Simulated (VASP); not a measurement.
# HfOs (Pm-3m) in VASP: a series of runs

Runs on HfOs. Level: PBEsol. Tasks: electric field gradients.

All numbers are computed with VASP 6.6.1; they aren't measurements. Logs are shortened: lines on timing, memory, paths and dates and some standing lists are left out, and cuts for length are marked.

## 1. The cell of the first run

The structure is cubic, space group Pm-3m (No. 221). The conventional cell has a = 3.173 Å, b = 3.173 Å, c = 3.173 Å, α = 90.00°, β = 90.00°, γ = 90.00°. Hf (site symmetry m-3m) has 8 Os at 2.75 Å and 6 Hf at 3.17 Å within 3.6 Å. Within 3.6 Å of Os (site symmetry m-3m) lie 8 Hf at 2.75 Å and 6 Os at 3.17 Å.

## 2. Electric field gradients, PBEsol (15.97 Å³/atom)

Contents of INCAR:

```
  ALGO = Normal
  EDIFF = 1E-8
  ENCUT = 520
  GGA = PS
  ISIF = 2
  ISMEAR = -1
  LASPH = True
  LCHARG = False
  LEFG = True
  LREAL = False
  LWAVE = False
  NBANDS = 16
  NELM = 80
  PREC = Accurate
  SIGMA = 0.05
```

Contents of KPOINTS:

```
k-points
0
Gamma
  10 10 10
```

Contents of POSCAR:

```
HfOs
1.0
    3.1728794061      0.0000000000      0.0000000000
    0.0000000000      3.1728794061      0.0000000000
    0.0000000000      0.0000000000      3.1728794061
Hf Os
1 1
Direct
    0.0000000000      0.0000000000      0.0000000000
    0.5000000000      0.5000000000      0.5000000000
```

Potentials or basis: VASP PAW PBE potentials, release 64 (Hf_pv, Os).

On the command line:

```sh
$ cat potpaw_PBE.64/Hf_pv/POTCAR potpaw_PBE.64/Os/POTCAR > POTCAR
$ mpirun -np 1 vasp_std > vasp.out
```

OUTCAR:

```text
EDIFF = 1E-8
   ENCUT = 520
   GGA = PS
   ISIF = 2
   ISMEAR = -1
   LASPH = True
   LREAL = False
   NELM = 80
   PREC = Accurate

 ion  position               nearest neighbor table
   1  0.000  0.000  0.000-   2 2.75   2 2.75   2 2.75   2 2.75   2 2.75   2 2.75   2 2.75   2 2.75

   2  0.500  0.500  0.500-   1 2.75   1 2.75   1 2.75   1 2.75   1 2.75   1 2.75   1 2.75   1 2.75

  LATTYP: Found a simple cubic cell.
 ALAT       =     3.1728794061

  Lattice vectors:

 A1 = (   3.1728794061,   0.0000000000,   0.0000000000)
 A2 = (   0.0000000000,   3.1728794061,   0.0000000000)
 A3 = (   0.0000000000,   0.0000000000,   3.1728794061)

Analysis of symmetry for initial positions (statically):
=====================================================================
 Subroutine PRICEL returns:
 Original cell was already a primitive cell.

 Routine SETGRP: Setting up the symmetry group for a
 simple cubic supercell.

 Subroutine GETGRP returns: Found 48 space group operations
 (whereof 48 operations were pure point group operations)
 out of a pool of 48 trial point group operations.

The static configuration has the point symmetry O_h .

Analysis of symmetry for dynamics (positions and initial velocities):
=====================================================================
 Subroutine PRICEL returns:
 Original cell was already a primitive cell.

 Routine SETGRP: Setting up the symmetry group for a
 simple cubic supercell.

 Subroutine GETGRP returns: Found 48 space group operations
 (whereof 48 operations were pure point group operations)
 out of a pool of 48 trial point group operations.

The dynamic configuration has the point symmetry O_h .

 Subroutine INISYM returns: Found 48 space group operations
 (whereof 48 operations are pure point group operations),
 and found     1 'primitive' translations

----------------------------------------------------------------------------------------

                                     Primitive cell

  volume of cell :      31.9419

  direct lattice vectors                    reciprocal lattice vectors
     3.172879406  0.000000000  0.000000000     0.315171134  0.000000000  0.000000000
     0.000000000  3.172879406  0.000000000     0.000000000  0.315171134  0.000000000
     0.000000000  0.000000000  3.172879406     0.000000000  0.000000000  0.315171134

  length of vectors
     3.172879406  3.172879406  3.172879406     0.315171134  0.315171134  0.315171134

  position of ions in fractional coordinates (direct lattice)
     0.000000000  0.000000000  0.000000000
     0.500000000  0.500000000  0.500000000

  ion indices of the primitive-cell ions
   primitive index   ion index
                 1           1
                 2           2

----------------------------------------------------------------------------------------

 KPOINTS: k-points

Automatic generation of k-mesh.
 Grid dimensions read from file:
 generate k-points for:   10   10   10

 Generating k-lattice:

  Cartesian coordinates                     Fractional coordinates (reciprocal lattice)
     0.031517113  0.000000000  0.000000000     0.100000000  0.000000000  0.000000000
     0.000000000  0.031517113  0.000000000     0.000000000  0.100000000  0.000000000
     0.000000000  0.000000000  0.031517113     0.000000000  0.000000000  0.100000000

  Length of vectors
     0.031517113  0.031517113  0.031517113

  Shift w.r.t. Gamma in fractional coordinates (k-lattice)
     0.000000000  0.000000000  0.000000000

 Subroutine IBZKPT returns following result:
 ===========================================

 Found     56 irreducible k-points:

 Following reciprocal coordinates:
            Coordinates               Weight
  0.000000  0.000000  0.000000      1.000000
  0.100000  0.000000  0.000000      6.000000
  0.200000  0.000000  0.000000      6.000000
  0.300000  0.000000  0.000000      6.000000
  0.400000  0.000000  0.000000      6.000000
  0.500000  0.000000  0.000000      3.000000
[... 16 lines left out ...]
  0.200000  0.100000  0.100000     24.000000
  0.300000  0.100000  0.100000     24.000000
 [... further k-points ...]
   k-points           NKPTS =     56   k-points in BZ     NKDIM =     56   number of bands    NBANDS=     16
   number of dos      NEDOS =    301   number of ions     NIONS =      2
   total plane-waves  NPLWV =  13824
   dimension x,y,z NGX =    24 NGY =   24 NGZ =   24
   dimension x,y,z NGXF=    48 NGYF=   48 NGZF=   48
   ions per type =               1   1
   NGX,Y,Z   is equivalent  to a cutoff of  12.58, 12.58, 12.58 a.u.
   NGXF,Y,Z  is equivalent  to a cutoff of  25.15, 25.15, 25.15 a.u.
 SYSTEM =  unknown system
   PREC   = accura    normal or accurate (medium, high low for compatibility)
   ISTART =      0    job   : 0-new  1-cont  2-samecut
   ICHARG =      2    charge: 1-file 2-atom 10-const
   ISPIN  =      1    spin polarized calculation?
   LNONCOLLINEAR =      F non collinear calculations
   LSORBIT =      F    spin-orbit coupling
   LASPH  =      T    aspherical Exc in radial PAW
   ENCUT  =  520.0 eV  38.22 Ry    6.18 a.u.   5.90  5.90  5.90*2*pi/ulx,y,z
   NELM   =     80;   NELMIN=  2; NELMDL= -5     # of ELM steps
   EDIFF  = 0.1E-07   stopping-criterion for ELM
   LREAL  =      F    real-space projection
   EDIFFG = 0.1E-06   stopping-criterion for IOM
   NSW    =      0    number of steps for IOM
   IBRION =     -1    ionic relax: 0-MD 1-quasi-New 2-CG
   NFREE  =      0    steps in history (QN), initial steepest desc. (CG)
   ISIF   =      2    stress and relaxation
   ISYM   =      2    0-nonsym 1-usesym 2-fastsym
   POTIM  = 0.5000    time-step for ionic-motion
   TEBEG  =    0.0;   TEEND  =   0.0 temperature during run
   PSTRESS=    0.0 pullay stress
   NELECT =      18.0000    total number of electrons
   NUPDOWN=      -1.0000    fix difference up-down
   EMIN   =  10.00;   EMAX   =-10.00  energy-range for DOS
   EFERMI =   0.00;   METHOD = LEGACY
   ISMEAR =    -1;   SIGMA  =   0.05  broadening in eV -4-tet -1-fermi 0-gaus
   EFERMI_NEDOS =   21; number of points for ismear=-14 and -15
   IALGO  =     38    algorithm
   IMIX   =      4    mixing-type and parameters
     AMIX     =   0.40;   BMIX     =  1.00
     AMIX_MAG =   1.60;   BMIX_MAG =  1.00
  volume/ion in A,a.u.               =      15.97       107.78
  Fermi-wavevector in a.u.,A,eV,Ry     =   1.352214  2.555314 24.878018  1.828483
  Thomas-Fermi vector in A             =   2.479571
   LORBIT       =      0    0 simple, 1 ext, 2 COOP (PROOUT), +10 PAW based schemes
   GGA     = PS    functional components
   LHFCALC =     F    Hartree Fock is set to
   AEXX    =    0.0000 exact exchange contribution
   IVDW    =     0    specifies the selected vdW correction
   LEPSILON=     F    determine dielectric tensor
   LRPA    =     F    only Hartree local field effects (RPA)
 non-spin polarized calculation
  energy-cutoff  :      520.00
  volume of cell :       31.94
 maximum number of plane-waves:       912
 NGX is ok and might be reduce to    24
   NGX = 11   NGY = 11   NGZ = 11

 number of electron      17.9999997 magnetization

 Free energy of the ion-electron system (eV)
  ---------------------------------------------------
  ext. energy  EPLUGINS =         0.00000000
  ---------------------------------------------------
  free energy    TOTEN  =       -24.09738270 eV

  energy without entropy =      -24.09571686  energy(sigma->0) =      -24.09654978

 E-fermi :   7.6332     XC(G=0): -13.2001

 val. band max:        7.5880072732   @ k =   0.5000   0.1000   0.1000
 cond. band min:       7.7873968794   @ k =   0.5000   0.4000   0.1000
 fundamental gap:      0.1993896063
 Fermi energy:         7.6332164694

 k-point     1 :       0.0000    0.0000    0.0000
  band No.  band energies     occupation
      1     -22.5117      2.00000
      2     -22.5117      2.00000
      3     -22.5117      2.00000
      4      -1.7852      2.00000
      5       1.7779      2.00000
      6       1.7779      2.00000
[... 8 lines left out ...]
     15      16.1631      0.00000
     16      16.1631      0.00000

 k-point     2 :       0.1000    0.0000    0.0000
  band No.  band energies     occupation
      1     -22.5631      2.00000
      2     -22.5101      2.00000
      3     -22.5101      2.00000
      4      -1.5362      2.00000
      5       1.8911      2.00000
      6       1.9698      2.00000
[... 8 lines left out ...]
     15      15.3769      0.00000
     16      17.6045      0.00000

 k-point     3 :       0.2000    0.0000    0.0000
  band No.  band energies     occupation
      1     -22.6954      2.00000
      2     -22.5060      2.00000
      3     -22.5060      2.00000
      4      -0.8243      2.00000
      5       2.2222      2.00000
      6       2.4735      2.00000
[... 8 lines left out ...]
     15      13.9508      0.00000
     16      19.9075      0.00000

 k-point     4 :       0.3000    0.0000    0.0000
  band No.  band energies     occupation
      1     -22.8544      2.00000
      2     -22.5010      2.00000
      3     -22.5010      2.00000
      4       0.2477      2.00000
      5       2.7363      2.00000
      6       3.0512      2.00000
[... 8 lines left out ...]
     15      13.3376      0.00000
     16      20.8721      0.00000

 k-point     5 :       0.4000    0.0000    0.0000
  band No.  band energies     occupation
      1     -22.9796      2.00000
      2     -22.4969      2.00000
      3     -22.4969      2.00000
      4       1.4941      2.00000
      5       3.2756      2.00000
      6       3.3248      2.00000
[... 8 lines left out ...]
     15      13.8012      0.00000
     16      20.8704      0.00000

 k-point     6 :       0.5000    0.0000    0.0000
  band No.  band energies     occupation
      1     -23.0267      2.00000
      2     -22.4953      2.00000
      3     -22.4953      2.00000
      4       2.4015      2.00000
      5       2.9545      2.00000
      6       3.6453      2.00000
[... 8 lines left out ...]
     15      14.1794      0.00000
     16      20.8693      0.00000
[... 267 lines left out ...]
 k-point    21 :       0.5000    0.5000    0.0000
  band No.  band energies     occupation
      1     -22.9125      2.00000
      2     -22.9125      2.00000
      3     -22.4399      2.00000
      4       1.2640      2.00000
      5       1.6217      2.00000
      6       3.9359      2.00000
[... 8 lines left out ...]
     15      14.5086      0.00000
     16      19.1259      0.00000

 k-point    22 :       0.1000    0.1000    0.1000
  band No.  band energies     occupation
      1     -22.5727      2.00000
      2     -22.5503      2.00000
      3     -22.5503      2.00000
      4      -1.0660      2.00000
      5       2.2279      2.00000
      6       2.2279      2.00000
[... 8 lines left out ...]
     15      17.5412      0.00000
     16      17.5413      0.00000

 k-point    23 :       0.2000    0.1000    0.1000
  band No.  band energies     occupation
      1     -22.6876      2.00000
      2     -22.5527      2.00000
      3     -22.5464      2.00000
      4      -0.4108      2.00000
      5       2.5186      2.00000
      6       2.7343      2.00000
[... 8 lines left out ...]
     15      16.1062      0.00000
     16      18.7309      0.00000

 k-point    24 :       0.3000    0.1000    0.1000
  band No.  band energies     occupation
      1     -22.8401      2.00000
      2     -22.5415      2.00000
      3     -22.5410      2.00000
      4       0.5539      2.00000
      5       2.9596      2.00000
      6       3.2714      2.00000
[... 8 lines left out ...]
     15      14.8466      0.00000
     16      20.2875      0.00000

 [... further k-points ...]

------------------------ aborting loop because EDIFF is reached ----------------------------------------

  FORCE on cell =-STRESS in cart. coord.  units (eV):
  Direction    XX          YY          ZZ          XY          YZ          ZX
  --------------------------------------------------------------------------------------
  -------------------------------------------------------------------------------------
  Total        2.2700291      2.2700291      2.2700291      0.0000000     -0.0000000      0.0000000
  in kB      113.8626549    113.8626549    113.8626549      0.0000000     -0.0000000      0.0000000
  external PRESSURE =     113.8626549 kB  Pullay stress =       0.0000000 kB

 VOLUME and BASIS-vectors are now :
 -----------------------------------------------------------------------------
  energy-cutoff  :      520.00
  volume of cell :       31.94
      direct lattice vectors                 reciprocal lattice vectors
     3.172879406  0.000000000  0.000000000     0.315171134  0.000000000  0.000000000
     0.000000000  3.172879406  0.000000000     0.000000000  0.315171134  0.000000000
     0.000000000  0.000000000  3.172879406     0.000000000  0.000000000  0.315171134

 POSITION                                       TOTAL-FORCE (eV/Angst)
 -----------------------------------------------------------------------------------
      0.00000      0.00000      0.00000         0.000000      0.000000      0.000000
      1.58644      1.58644      1.58644         0.000000      0.000000      0.000000
 -----------------------------------------------------------------------------------
    total drift:                                0.000000      0.000000     -0.000000

  FREE ENERGIE OF THE ION-ELECTRON SYSTEM (eV)
  ---------------------------------------------------
  free  energy   TOTEN  =       -24.0973826977 eV

  energy  without entropy=      -24.0957168602  energy(sigma->0) =      -24.09654978

 Electric field gradients (V/A^2)
---------------------------------------------------------------------
 ion       V_xx      V_yy      V_zz      V_xy      V_xz      V_yz
---------------------------------------------------------------------
   1      -0.000     0.000     0.000    -0.000    -0.000    -0.000
   2       0.000    -0.000    -0.000     0.000     0.000     0.000
---------------------------------------------------------------------

 Electric field gradients after diagonalization (V/A^2)
 (convention: |V_zz| > |V_xx| > |V_yy|)
----------------------------------------------------------------------
 ion       V_xx      V_yy      V_zz     asymmetry (V_yy - V_xx)/ V_zz
----------------------------------------------------------------------
   1      -0.000     0.000     0.000       1.325
   2       0.000    -0.000    -0.000       0.164
----------------------------------------------------------------------

           NMR quadrupolar parameters

 Cq : quadrupolar parameter    Cq=e*Q*V_zz/h
 eta: asymmetry parameters     (V_yy - V_xx)/ V_zz
 Q  : nuclear electric quadrupole moment in mb (millibarn)
----------------------------------------------------------------------
 ion       Cq(MHz)       eta       Q (mb)
----------------------------------------------------------------------
   1       0.000       1.325       1.000
   2      -0.000       0.164       1.000
----------------------------------------------------------------------
```

Wall time 44 s (1 thread of AMD EPYC 7R13, shared host); peak memory 0.13 GiB.

Results:

| Quantity | Value |
| --- | --- |
| Free energy | -24.0974 eV |
| Pressure | 11.4 GPa |
| Band gap on the k mesh | zero (bands 9 and 10 overlap by 1.49 eV) |
| Largest electric field gradient by atom | zero within the noise of the run |

Levels at points of the mesh, in eV from the Fermi level:
```
           k point  band 6  band 7  band 8  band 9  band 10  band 11  band 12  band 13
(0.00, 0.00, 0.00)   -5.86   -1.75   -1.75   -1.75     2.60     2.60     6.49     6.49
(0.50, 0.00, 0.00)   -3.99   -1.92   -1.92   -1.21    -0.75     1.19     1.34     1.34
(0.50, 0.50, 0.00)   -3.70   -3.70    0.56    0.74     1.03     1.03     3.45     6.48
(0.50, 0.50, 0.50)   -3.37   -2.27   -2.27   -2.27     0.67     0.67     4.59     6.73
```

Caveat: the pressure is far from zero, so the cell isn’t at rest at this level; the potentials were made for another functional, which shifts forces and pressure; spin-orbit coupling is left out, which moves the levels of the heavy elements.

[end of part 1 of 2]
